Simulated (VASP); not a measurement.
# Ta2O5 (P1) in VASP: further runs, part 2 of 2

VASP 6.6.1. Earlier steps stand in the parts before.

### Step 3. Single point, r2SCAN

The input, POSCAR:

```
Ta2O5
1.0
    3.0140615553     -2.5646497160      0.0080547645
    3.0140615553      2.5646497160      0.0080547645
   -2.7406136253      0.0000000000      5.0749196123
Ta O
2 5
Direct
    0.2283136835      0.1530344410      0.2937755656
    0.8469655590      0.7716863165      0.7062244344
    0.6454461855      0.2291578352      0.6234781380
    0.2487901092      0.1261846008      0.9353092940
    0.2891862508      0.7355344532      0.4756573815
    0.8985361032      0.7759305948      0.0160054690
    0.7955628688      0.3792745185      0.3278366250
```

The input, INCAR.step1:

```
PREC     = Accurate       # precision mode
ENCUT    = 520            # plane-wave cutoff, eV
ISMEAR   = 0              # smearing method
SIGMA    = 0.05           # smearing width, eV
LREAL    = F              # projectors in reciprocal space
LASPH    = T              # aspherical terms in the spheres
NELM     = 60             # most SCF steps
NBANDS   = 35             # bands
GGA      = PE             # functional
ALGO     = Normal         # electronic algorithm
EDIFF    = 1E-4           # SCF threshold, eV
LWAVE    = T              # write WAVECAR
LCHARG   = F              # write CHGCAR
```

The input, INCAR.step2:

```
PREC     = Accurate       # precision mode
ENCUT    = 520            # plane-wave cutoff, eV
EDIFF    = 1E-7           # SCF threshold, eV
ISMEAR   = 0              # smearing method
SIGMA    = 0.05           # smearing width, eV
LREAL    = F              # projectors in reciprocal space
LASPH    = T              # aspherical terms in the spheres
NELM     = 60             # most SCF steps
ALGO     = Normal         # electronic algorithm
ISIF     = 2              # what is computed and relaxed
LWAVE    = F              # write WAVECAR
LCHARG   = F              # write CHGCAR
METAGGA  = R2SCAN         # meta-GGA
LMIXTAU  = T            
NBANDS   = 35             # bands
ISTART   = 1
```

The input, KPOINTS:

```
Automatic mesh
0
Gamma
  6 6 6
```

Potentials or basis: VASP PAW PBE potentials, release 64 (Ta_pv, O).

Launch:

```
cat potpaw_PBE.64/Ta_pv/POTCAR potpaw_PBE.64/O/POTCAR > POTCAR
cp INCAR.step1 INCAR
mpirun -np 1 vasp_std > vasp.out
cp INCAR.step2 INCAR
mpirun -np 1 vasp_std > vasp.out
```

OUTCAR:

```text
PREC = Accurate
   ENCUT = 520
   EDIFF = 1E-7
   ISMEAR = 0
   LREAL = F
   LASPH = T
   NELM = 60
   ISIF = 2
   METAGGA = R2SCAN
   ISTART = 1

 ion  position               nearest neighbor table
   1  0.228  0.153  0.294-   7 1.84   6 1.97   3 1.98   4 2.06   5 2.17   5 2.20   7 2.47   2 3.07
                             2 3.34   2 3.34   2 3.34
   2  0.847  0.772  0.706-   6 1.72   3 2.01   4 2.03   5 2.12   7 2.13   3 2.24   5 2.51   1 3.07
                             1 3.34   1 3.34   1 3.34
   3  0.645  0.229  0.623-   1 1.98   2 2.01   2 2.24
   4  0.249  0.126  0.935-   2 2.03   1 2.06
   5  0.289  0.736  0.476-   2 2.12   1 2.17   1 2.20   2 2.51
   6  0.899  0.776  0.016-   2 1.72   1 1.97
   7  0.796  0.379  0.328-   1 1.84   2 2.13   1 2.47

  LATTYP: Found a base centered monoclinic cell.
 ALAT       =     6.0281446361
 B/A-ratio  =     0.8508918982
 C/A-ratio  =     0.9567867228
 COS(beta)  =    -0.4728168814

  Lattice vectors:

 A1 = (   3.0140615553,  -2.5646497160,   0.0080547645)
 A2 = (   3.0140615553,   2.5646497160,   0.0080547645)
 A3 = (  -2.7406136253,   0.0000000000,   5.0749196123)

Analysis of symmetry for initial positions (statically):
[... 191 lines left out ...]
 k-point     1 :       0.0000    0.0000    0.0000
  band No.  band energies     occupation
      1     -33.4708      2.00000
      2     -33.1485      2.00000
      3     -32.9793      2.00000
      4     -32.9110      2.00000
      5     -32.8426      2.00000
      6     -32.6547      2.00000
[... 901 lines left out ...]
     34      10.2930      0.00000
     35      10.4955      0.00000

 [... further k-points ...]

------------------------ aborting loop because EDIFF is reached ----------------------------------------

  FORCE on cell =-STRESS in cart. coord.  units (eV):
  Direction    XX          YY          ZZ          XY          YZ          ZX
  --------------------------------------------------------------------------------------
  -------------------------------------------------------------------------------------
  Total        2.3044159      1.0623023      7.5678484     -1.8286599      0.5904002     -1.0972323
  in kB       46.9900385     21.6617251    154.3182741    -37.2887549     12.0390288    -22.3739935
  external PRESSURE =      74.3233459 kB  Pullay stress =       0.0000000 kB

 VOLUME and BASIS-vectors are now :
 -----------------------------------------------------------------------------
  energy-cutoff  :      520.00
  volume of cell :       78.57
      direct lattice vectors                 reciprocal lattice vectors
     3.014061555 -2.564649716  0.008054765     0.165650051 -0.194958398  0.089456154
     3.014061555  2.564649716  0.008054765     0.165650051  0.194958398  0.089456154
    -2.740613625  0.000000000  5.074919612    -0.000525830  0.000000000  0.196763492

 POSITION                                       TOTAL-FORCE (eV/Angst)
 -----------------------------------------------------------------------------------
      0.34428     -0.19306      1.49396         2.367823     -0.427890     -1.825253
      2.94323     -0.19306      3.59707         3.442620      0.898507     -5.141973
      0.92740     -1.06763      3.17115        -0.414102     -0.129358      1.024623
     -1.43312     -0.31444      4.74964        -1.726464      0.006151      1.141659
      1.78498      1.14473      2.42218         0.214812     -0.059372      0.008432
      5.00308     -0.31444      0.09471        -3.416109     -0.438164      4.297509
      2.64256     -1.06763      1.67321        -0.468581      0.150125      0.495003
 -----------------------------------------------------------------------------------
    total drift:                               -0.000670     -0.000166     -0.000721

  FREE ENERGIE OF THE ION-ELECTRON SYSTEM (eV)
  ---------------------------------------------------
  free  energy   TOTEN  =      -144.8995985553 eV

  energy  without entropy=     -144.8995985553  energy(sigma->0) =     -144.89959856
```

OUTCAR.step1:

```text
PREC = Accurate
   ENCUT = 520
   ISMEAR = 0
   LREAL = F
[... 1158 lines left out ...]
     -1.43312     -0.31444      4.74964        -1.401745     -0.004684      1.071911
      1.78498      1.14473      2.42218         0.163241      0.041736      0.007607
      5.00308     -0.31444      0.09471        -3.686131     -0.470103      4.549167
      2.64256     -1.06763      1.67321        -0.572789      0.412336      0.362786
 -----------------------------------------------------------------------------------
    total drift:                               -0.000617      0.001330     -0.000711

  FREE ENERGIE OF THE ION-ELECTRON SYSTEM (eV)
  ---------------------------------------------------
  free  energy   TOTEN  =       -64.6002225371 eV

  energy  without entropy=      -64.6002225371  energy(sigma->0) =      -64.60022254
```

Wall time 8.6 min (1 thread of Intel Xeon 6975P-C (Granite Rapids), shared host); peak memory 0.37 GiB.

Results:

- Free energy: -144.8996 eV
- Pressure: 7.4 GPa
- Largest force: 6.253 eV/Å
- Band gap on the k mesh: 2.61 eV (least direct gap 2.95 eV)

Forces in eV/Å, atoms in the order of the input:
```
Ta   2.368 -0.428 -1.825
Ta   3.443  0.899 -5.142
O   -0.414 -0.129  1.025
O   -1.726  0.006  1.142
O    0.215 -0.059  0.008
O   -3.416 -0.438  4.298
O   -0.469  0.150  0.495
```

Levels at points of the mesh, in eV from the valence-band top:
| k point | band 23 | band 24 | band 25 | band 26 | band 27 | band 28 | band 29 | band 30 |
| --- | --- | --- | --- | --- | --- | --- | --- | --- |
| (0.00, 0.00, 0.00) | -1.77 | -1.13 | -0.96 | 0.00 | 3.75 | 4.24 | 4.73 | 5.29 |
| (0.50, 0.00, 0.00) | -1.39 | -0.90 | -0.51 | -0.34 | 2.61 | 4.03 | 4.51 | 5.33 |
| (0.00, 0.50, 0.00) | -1.69 | -0.96 | -0.78 | -0.59 | 3.02 | 4.40 | 4.82 | 5.37 |
| (0.50, 0.50, 0.00) | -1.47 | -1.03 | -0.30 | -0.17 | 3.41 | 3.49 | 4.50 | 5.24 |
| (0.00, 0.00, 0.50) | -1.52 | -1.03 | -0.81 | -0.58 | 3.97 | 4.48 | 4.90 | 5.30 |
| (0.50, 0.00, 0.50) | -1.58 | -1.05 | -0.74 | -0.27 | 3.48 | 3.79 | 4.74 | 5.26 |
| (0.00, 0.50, 0.50) | -1.76 | -1.06 | -0.85 | -0.72 | 3.59 | 4.50 | 4.64 | 5.38 |
| (0.50, 0.50, 0.50) | -1.20 | -1.02 | -0.50 | -0.08 | 3.28 | 3.91 | 4.12 | 5.06 |

Caveat: the cell differs from its parent crystal (all O atoms moved +0.188 Å, as atom 3 towards its neighbour atom 7 (O) at 2.277 Å); the stress differs along the axes, from 2 to 15 GPa; the PAW data sets were made with another functional, which shifts forces and pressure a little; spin-orbit coupling is left out, which moves the levels of the heavy elements. A k mesh can miss the band edges.
